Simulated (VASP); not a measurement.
# FeO (C2/m) in VASP: notebook

Runs on FeO. Level: LDA+U. Tasks: single point.

Everything below comes from runs of VASP 6.6.1. Logs are shortened: lines on timing, memory, paths and dates and some standing lists are left out, and cuts for length are marked.

## (1) The cell of the first run

It takes space group C2/m (No. 12, monoclinic). The conventional cell has a = 5.365 Å, b = 3.049 Å, c = 5.169 Å, α = 90.00°, β = 92.50°, γ = 90.00°. Fe (site symmetry 2/m) has 6 O at 2.18 to 2.28 Å and 2 Fe at 2.58 Å within 2.9 Å. Fe (site symmetry 2/m) has 6 O at 2.15 to 2.19 Å and 2 Fe at 2.58 Å within 2.8 Å. Within 2.8 Å of O (site symmetry m) lie 6 Fe at 2.15 to 2.28 Å.

## (2) Single point, LDA+U, collinear spin, antiferromagnetic start

The input, INCAR:

```
SYSTEM = FeO
PREC = Accurate
ENCUT = 520
EDIFF = 1E-7
ISMEAR = -1
SIGMA = 0.05
LREAL = .FALSE.
LASPH = .TRUE.
NELM = 150
ALGO = Normal
ISIF = 2
LWAVE = .FALSE.
LCHARG = .FALSE.
ISPIN = 2
MAGMOM = 3.8 -3.78 0 0
LORBIT = 11
LMAXMIX = 4
LDAU = .TRUE.
LDAUTYPE = 2
LDAUL = 2 -1
LDAUU = 5.85 0
LDAUJ = 0 0
LDAUPRINT = 1
GGA = CA
NBANDS = 26
```

The input, KPOINTS:

```
regular mesh
0
G
  8 8 4
  0 0 0
```

The input, POSCAR:

```
FeO
1.0
    2.6822561400     -1.5244300000      0.0023807700
    2.6822561400      1.5244300000      0.0023807700
   -0.2296247800      0.0000000000      5.1640600200
Fe O
2 2
Direct
    0.0000000000      0.0000000000      0.0000000000
    0.0000000000      0.0000000000      0.5000000000
    0.6645330000      0.6645330000      0.2557010000
    0.3354670000      0.3354670000      0.7442990000
```

Potentials or basis: VASP PAW LDA potentials, release 64 (Fe, O).

On the command line:

```console
cat potpaw_LDA.64/Fe/POTCAR potpaw_LDA.64/O/POTCAR > POTCAR
mpirun -np 1 vasp_std > vasp.out
```

OUTCAR:

```text
SYSTEM = FeO
   PREC = Accurate
   ENCUT = 520
   EDIFF = 1E-7
   ISMEAR = -1
   LREAL = .FALSE.
   LASPH = .TRUE.
   NELM = 150
   ISIF = 2
   ISPIN = 2
   LORBIT = 11
   GGA = CA

 ion  position               nearest neighbor table
   1  0.000  0.000  0.000-   3 2.18   3 2.18   4 2.18   4 2.18   3 2.28   4 2.28   2 2.58   2 2.58

   2  0.000  0.000  0.500-   3 2.15   4 2.15   3 2.19   3 2.19   4 2.19   4 2.19   1 2.58   1 2.58

   3  0.665  0.665  0.256-   2 2.15   1 2.18   1 2.18   2 2.19   2 2.19   1 2.28
   4  0.335  0.335  0.744-   2 2.15   1 2.18   1 2.18   2 2.19   2 2.19   1 2.28

  LATTYP: Found a base centered monoclinic cell.
 ALAT       =     5.3645143932
 B/A-ratio  =     0.5683384882
 C/A-ratio  =     0.9635844665
 COS(beta)  =    -0.0435353043

  Lattice vectors:

 A1 = (   2.6822561400,  -1.5244300000,   0.0023807700)
 A2 = (   2.6822561400,   1.5244300000,   0.0023807700)
 A3 = (  -0.2296247800,   0.0000000000,   5.1640600200)

Analysis of symmetry for initial positions (statically):
=====================================================================
 Subroutine PRICEL returns:
 Original cell was already a primitive cell.

 Routine SETGRP: Setting up the symmetry group for a
 base centered monoclinic supercell.

 Subroutine GETGRP returns: Found  4 space group operations
 (whereof  4 operations were pure point group operations)
 out of a pool of  4 trial point group operations.

The static configuration has the point symmetry C_2h.

Analysis of symmetry for dynamics (positions and initial velocities):
=====================================================================
 Subroutine PRICEL returns:
 Original cell was already a primitive cell.

 Routine SETGRP: Setting up the symmetry group for a
 base centered monoclinic supercell.

 Subroutine GETGRP returns: Found  4 space group operations
 (whereof  4 operations were pure point group operations)
 out of a pool of  4 trial point group operations.

The dynamic configuration has the point symmetry C_2h.

Analysis of structural, dynamic, and magnetic symmetry:
=====================================================================
 Subroutine PRICEL returns:
 Original cell was already a primitive cell.

 Routine SETGRP: Setting up the symmetry group for a
 base centered monoclinic supercell.

 Subroutine GETGRP returns: Found  4 space group operations
 (whereof  4 operations were pure point group operations)
 out of a pool of  4 trial point group operations.

The overall configuration has the point symmetry C_2h.

 Subroutine INISYM returns: Found  4 space group operations
 (whereof  4 operations are pure point group operations),
 and found     1 'primitive' translations

----------------------------------------------------------------------------------------

                                     Primitive cell

  volume of cell :      42.2324

  direct lattice vectors                    reciprocal lattice vectors
     2.682256140 -1.524430000  0.002380770     0.186402879 -0.327991446  0.008288579
     2.682256140  1.524430000  0.002380770     0.186402879  0.327991446  0.008288579
    -0.229624780  0.000000000  5.164060020    -0.000171873  0.000000000  0.193638441

  length of vectors
     3.085188891  3.085188891  5.169162740     0.377350132  0.377350132  0.193638518

  position of ions in fractional coordinates (direct lattice)
     0.000000000  0.000000000  0.000000000
     0.000000000  0.000000000  0.500000000
     0.664533000  0.664533000  0.255701000
     0.335467000  0.335467000  0.744299000

  ion indices of the primitive-cell ions
   primitive index   ion index
                 1           1
                 2           2
                 3           3
                 4           4

----------------------------------------------------------------------------------------

 KPOINTS: regular mesh

Automatic generation of k-mesh.
 Grid dimensions read from file:
 generate k-points for:    8    8    4

[... 82 lines left out ...]
     AMIX     =   0.40;   BMIX     =  1.00
     AMIX_MAG =   1.60;   BMIX_MAG =  1.00
  volume/ion in A,a.u.               =      10.56        71.25
  Fermi-wavevector in a.u.,A,eV,Ry     =   1.427509  2.697600 27.725698  2.037781
  Thomas-Fermi vector in A             =   2.547671
   LORBIT       =     11    0 simple, 1 ext, 2 COOP (PROOUT), +10 PAW based schemes
 LDA+U is selected, type is set to LDAUTYPE =  2
   angular momentum for each species LDAUL =     2   -1
   U (eV)           for each species LDAUU =   5.8  0.0
   J (eV)           for each species LDAUJ =   0.0  0.0
   GGA     = CA    functional components
   LHFCALC =     F    Hartree Fock is set to
   AEXX    =    0.0000 exact exchange contribution
   IVDW    =     0    specifies the selected vdW correction
   LEPSILON=     F    determine dielectric tensor
   LRPA    =     F    only Hartree local field effects (RPA)
 spin polarized calculation
  energy-cutoff  :      520.00
  volume of cell :       42.23
 maximum number of plane-waves:      1152
   NGX = 11   NGY = 11   NGZ = 19

 number of electron      27.9999995 magnetization       0.0000001

atom =   1  type =  1  l = 2

 onsite density matrix

spin component  1

  0.9854  0.0227  0.0000  0.0000  0.0000
  0.0227  1.0091  0.0000  0.0000  0.0000
  0.0000  0.0000  0.9775  0.0017  0.0019
  0.0000  0.0000  0.0017  0.9965 -0.0182
  0.0000  0.0000  0.0019 -0.0182  0.9851

spin component  2

  0.0522  0.0400  0.0000  0.0000  0.0000
  0.0400  0.0920  0.0000  0.0000  0.0000
  0.0000  0.0000  0.7053 -0.2586 -0.3210
  0.0000  0.0000 -0.2586  0.1617  0.0952
  0.0000  0.0000 -0.3210  0.0952  0.2095

 occupancies and eigenvectors

  o =  0.0275  v =  0.0000  0.0000  0.0000  0.0000  0.0000 -0.8502  0.5264  0.0000  0.0000  0.0000      0.0000  0.0000  0.0000  0.0000  0.0000  0.0000  0.0000  0.0000  0.0000  0.0000
  o =  0.0314  v =  0.0000  0.0000  0.0000  0.0000  0.0000  0.0000  0.0000  0.5212  0.5714  0.6339      0.0000  0.0000  0.0000  0.0000  0.0000  0.0000  0.0000  0.0000  0.0000  0.0000
  o =  0.0875  v =  0.0000  0.0000  0.0000  0.0000  0.0000  0.0000  0.0000  0.0262 -0.7532  0.6573      0.0000  0.0000  0.0000  0.0000  0.0000  0.0000  0.0000  0.0000  0.0000  0.0000
  o =  0.1167  v =  0.0000  0.0000  0.0000  0.0000  0.0000  0.5264  0.8502  0.0000  0.0000  0.0000      0.0000  0.0000  0.0000  0.0000  0.0000  0.0000  0.0000  0.0000  0.0000  0.0000
  o =  0.9575  v =  0.0000  0.0000  0.0000  0.0000  0.0000  0.0000  0.0000 -0.8530  0.3260  0.4076      0.0000  0.0000  0.0000  0.0000  0.0000  0.0000  0.0000  0.0000  0.0000  0.0000
  o =  0.9707  v =  0.0000  0.0000 -0.3547  0.5567  0.7511  0.0000  0.0000  0.0000  0.0000  0.0000      0.0000  0.0000  0.0000  0.0000  0.0000  0.0000  0.0000  0.0000  0.0000  0.0000
  o =  0.9716  v = -0.8548  0.5189  0.0000  0.0000  0.0000  0.0000  0.0000  0.0000  0.0000  0.0000      0.0000  0.0000  0.0000  0.0000  0.0000  0.0000  0.0000  0.0000  0.0000  0.0000
  o =  0.9784  v =  0.0000  0.0000  0.9349  0.2036  0.2906  0.0000  0.0000  0.0000  0.0000  0.0000      0.0000  0.0000  0.0000  0.0000  0.0000  0.0000  0.0000  0.0000  0.0000  0.0000
  o =  1.0099  v =  0.0000  0.0000 -0.0088 -0.8053  0.5927  0.0000  0.0000  0.0000  0.0000  0.0000      0.0000  0.0000  0.0000  0.0000  0.0000  0.0000  0.0000  0.0000  0.0000  0.0000
  o =  1.0228  v =  0.5189  0.8548  0.0000  0.0000  0.0000  0.0000  0.0000  0.0000  0.0000  0.0000      0.0000  0.0000  0.0000  0.0000  0.0000  0.0000  0.0000  0.0000  0.0000  0.0000

atom =   2  type =  1  l = 2

 onsite density matrix

spin component  1

  0.0582 -0.0359  0.0000  0.0000  0.0000
 -0.0359  0.0714  0.0000  0.0000  0.0000
  0.0000  0.0000  0.9019 -0.1247  0.1799
  0.0000  0.0000 -0.1247  0.1044  0.0146
  0.0000  0.0000  0.1799  0.0146  0.0955

spin component  2

  0.9897 -0.0220  0.0000  0.0000  0.0000
 -0.0220  1.0030  0.0000  0.0000  0.0000
  0.0000  0.0000  0.9728  0.0018 -0.0014
  0.0000  0.0000  0.0018  1.0092  0.0235
  0.0000  0.0000 -0.0014  0.0235  0.9884

 occupancies and eigenvectors

  o =  0.0283  v = -0.7683 -0.6401  0.0000  0.0000  0.0000  0.0000  0.0000  0.0000  0.0000  0.0000      0.0000  0.0000  0.0000  0.0000  0.0000  0.0000  0.0000  0.0000  0.0000  0.0000
  o =  0.0297  v =  0.0000  0.0000  0.2434  0.5616 -0.7908  0.0000  0.0000  0.0000  0.0000  0.0000      0.0000  0.0000  0.0000  0.0000  0.0000  0.0000  0.0000  0.0000  0.0000  0.0000
  o =  0.1013  v = -0.6401  0.7683  0.0000  0.0000  0.0000  0.0000  0.0000  0.0000  0.0000  0.0000      0.0000  0.0000  0.0000  0.0000  0.0000  0.0000  0.0000  0.0000  0.0000  0.0000
  o =  0.1152  v =  0.0000  0.0000 -0.0029  0.8158  0.5784  0.0000  0.0000  0.0000  0.0000  0.0000      0.0000  0.0000  0.0000  0.0000  0.0000  0.0000  0.0000  0.0000  0.0000  0.0000
  o =  0.9568  v =  0.0000  0.0000 -0.9699  0.1385 -0.2002  0.0000  0.0000  0.0000  0.0000  0.0000      0.0000  0.0000  0.0000  0.0000  0.0000  0.0000  0.0000  0.0000  0.0000  0.0000
  o =  0.9708  v =  0.0000  0.0000  0.0000  0.0000  0.0000  0.0000  0.0000 -0.7362  0.3775 -0.5617      0.0000  0.0000  0.0000  0.0000  0.0000  0.0000  0.0000  0.0000  0.0000  0.0000
  o =  0.9733  v =  0.0000  0.0000  0.0000  0.0000  0.0000 -0.8025 -0.5967  0.0000  0.0000  0.0000      0.0000  0.0000  0.0000  0.0000  0.0000  0.0000  0.0000  0.0000  0.0000  0.0000
  o =  0.9751  v =  0.0000  0.0000  0.0000  0.0000  0.0000  0.0000  0.0000 -0.6766 -0.3931  0.6226      0.0000  0.0000  0.0000  0.0000  0.0000  0.0000  0.0000  0.0000  0.0000  0.0000
  o =  1.0193  v =  0.0000  0.0000  0.0000  0.0000  0.0000 -0.5967  0.8025  0.0000  0.0000  0.0000      0.0000  0.0000  0.0000  0.0000  0.0000  0.0000  0.0000  0.0000  0.0000  0.0000
  o =  1.0245  v =  0.0000  0.0000  0.0000  0.0000  0.0000  0.0000  0.0000  0.0143  0.8384  0.5449      0.0000  0.0000  0.0000  0.0000  0.0000  0.0000  0.0000  0.0000  0.0000  0.0000

 number of electron      27.9999995 magnetization      -0.0000001

 Free energy of the ion-electron system (eV)
  ---------------------------------------------------
  ext. energy  EPLUGINS =         0.00000000
  ---------------------------------------------------
  free energy    TOTEN  =       -28.50377045 eV

  energy without entropy =      -28.50377045  energy(sigma->0) =      -28.50377045

 E-fermi :   4.6707     XC(G=0): -12.2505

 val. band max:        3.6042209648   @ k =  -0.1250   0.1250   0.0000
 cond. band min:       5.6476912516   @ k =   0.0000   0.0000   0.0000
 fundamental gap:      2.0434702867
 Fermi energy:         4.6707479352

 spin component 1

 k-point     1 :       0.0000    0.0000    0.0000
  band No.  band energies     occupation
      1     -14.2369      1.00000
      2     -13.1480      1.00000
      3      -3.1392      1.00000
      4      -2.3428      1.00000
      5      -2.1160      1.00000
      6      -1.2983      1.00000
[... 1385 lines left out ...]
     25      19.0295      0.00000
     26      19.9027      0.00000

 [... further k-points ...]

------------------------ aborting loop because EDIFF is reached ----------------------------------------

  FORCE on cell =-STRESS in cart. coord.  units (eV):
  Direction    XX          YY          ZZ          XY          YZ          ZX
  --------------------------------------------------------------------------------------
  -------------------------------------------------------------------------------------
  Total       -4.0943080     -3.3554740     -4.0651670      0.0000000      0.0000000     -0.4752068
  in kB     -155.3262788   -127.2970409   -154.2207520      0.0000000      0.0000000    -18.0279790
  external PRESSURE =    -145.6146906 kB  Pullay stress =       0.0000000 kB

 VOLUME and BASIS-vectors are now :
 -----------------------------------------------------------------------------
  energy-cutoff  :      520.00
  volume of cell :       42.23
      direct lattice vectors                 reciprocal lattice vectors
     2.682256140 -1.524430000  0.002380770     0.186402879 -0.327991446  0.008288579
     2.682256140  1.524430000  0.002380770     0.186402879  0.327991446  0.008288579
    -0.229624780  0.000000000  5.164060020    -0.000171873  0.000000000  0.193638441

 POSITION                                       TOTAL-FORCE (eV/Angst)
 -----------------------------------------------------------------------------------
      0.00000      0.00000      0.00000        -0.000000      0.000000      0.000000
     -0.11481      0.00000      2.58203         0.000000     -0.000000      0.000000
      3.50618      0.00000      1.32362        -0.059447      0.000000     -0.298097
      1.62871      0.00000      3.84520         0.059447      0.000000      0.298097
 -----------------------------------------------------------------------------------
    total drift:                                0.000000     -0.000000     -0.000000

  FREE ENERGIE OF THE ION-ELECTRON SYSTEM (eV)
  ---------------------------------------------------
  free  energy   TOTEN  =       -28.5037704535 eV

  energy  without entropy=      -28.5037704534  energy(sigma->0) =      -28.50377045

 total charge

# of ion       s       p       d       tot
------------------------------------------
    1        0.295   0.353   6.149   6.798
    2        0.305   0.375   6.168   6.848
    3        1.539   3.417   0.000   4.956
    4        1.539   3.417   0.000   4.956
--------------------------------------------------
tot          3.678   7.562  12.318  23.558

 magnetization (x)

# of ion       s       p       d       tot
------------------------------------------
    1        0.012   0.011   3.726   3.749
    2       -0.013  -0.012  -3.725  -3.749
    3       -0.001   0.000   0.000  -0.000
    4       -0.001   0.000   0.000  -0.000
--------------------------------------------------
tot         -0.002   0.000   0.001  -0.001
```

Wall time 4.6 min (1 thread of Intel Xeon Platinum 8559C (Emerald Rapids), shared host); peak memory 0.23 GiB.

What came out:

```yaml
Free_energy: -28.5038 eV
Pressure: -14.6 GPa
Largest_force: 0.304 eV/Å
Band_gap_on_the_k_mesh: 2.04 eV, indirect (least direct gap 2.06 eV)
Net_moment: 0.00 μB per cell
Site_moments: Fe +3.75, -3.75; O -0.00 μB
Valence_electrons_inside_the_program's_atomic_spheres: Fe 6.80, 6.85; O 4.96
```

Forces on the atoms (eV/Å):
```
Fe   0.000  0.000  0.000
Fe   0.000  0.000  0.000
O   -0.059  0.000 -0.298
O    0.059  0.000  0.298
```

Stress tensor (GPa, compression positive):
```
-15.53   0.00  -1.80
  0.00 -12.73   0.00
 -1.80   0.00 -15.42
```

Levels at points of the mesh, in eV from the valence-band top:
Spin up:
| k point | band 10 | band 11 | band 12 | band 13 | band 14 | band 15 | band 16 | band 17 | band 18 | band 19 |
| --- | --- | --- | --- | --- | --- | --- | --- | --- | --- | --- |
| (0.00, 0.00, 0.00) | -1.40 | -1.33 | -1.33 | -1.14 | -0.02 | 2.04 | 3.91 | 4.05 | 4.85 | 5.06 |
| (0.50, 0.00, 0.00) | -3.06 | -2.43 | -1.68 | -1.05 | -0.12 | 3.47 | 4.51 | 5.13 | 5.43 | 6.54 |
| (0.50, 0.50, 0.00) | -2.47 | -2.37 | -1.99 | -0.93 | -0.35 | 3.98 | 4.50 | 4.93 | 5.54 | 6.70 |
| (0.00, 0.00, 0.50) | -2.15 | -2.08 | -0.70 | -0.54 | -0.37 | 3.73 | 3.94 | 4.48 | 4.81 | 5.06 |
| (0.50, 0.00, 0.50) | -3.18 | -2.56 | -0.93 | -0.87 | -0.49 | 3.41 | 4.46 | 4.96 | 5.26 | 6.63 |
| (0.50, 0.50, 0.50) | -2.58 | -2.44 | -0.99 | -0.94 | -0.86 | 3.86 | 4.48 | 4.88 | 5.44 | 6.57 |
Spin down:
| k point | band 11 | band 12 | band 13 | band 14 | band 15 | band 16 | band 17 | band 18 |
| --- | --- | --- | --- | --- | --- | --- | --- | --- |
| (0.00, 0.00, 0.00) | -1.32 | -1.22 | -1.04 | -0.02 | 2.05 | 3.78 | 3.82 | 4.58 |
| (0.50, 0.00, 0.00) | -2.46 | -1.78 | -0.77 | -0.41 | 3.71 | 4.36 | 4.83 | 5.37 |
| (0.50, 0.50, 0.00) | -2.37 | -1.49 | -0.86 | -0.07 | 2.98 | 4.56 | 4.87 | 5.16 |
| (0.00, 0.00, 0.50) | -1.99 | -0.82 | -0.37 | -0.28 | 3.47 | 3.73 | 4.58 | 4.62 |
| (0.50, 0.00, 0.50) | -2.55 | -1.10 | -0.84 | -0.63 | 3.67 | 4.26 | 4.68 | 5.26 |
| (0.50, 0.50, 0.50) | -2.58 | -0.77 | -0.63 | -0.16 | 2.82 | 4.54 | 4.71 | 4.99 |

Eigenvalues of the final occupation matrices:
| site | spin | trace | eigenvalues |
| --- | --- | --- | --- |
| site 1 d | 1 | 4.95 | 0.97 0.97 0.98 1.01 1.02 |
| site 1 d | 2 | 1.22 | 0.03 0.03 0.09 0.12 0.96 |
| site 2 d | 1 | 1.23 | 0.03 0.03 0.10 0.12 0.96 |
| site 2 d | 2 | 4.96 | 0.97 0.97 0.98 1.02 1.02 |

[end of part 1 of 2]
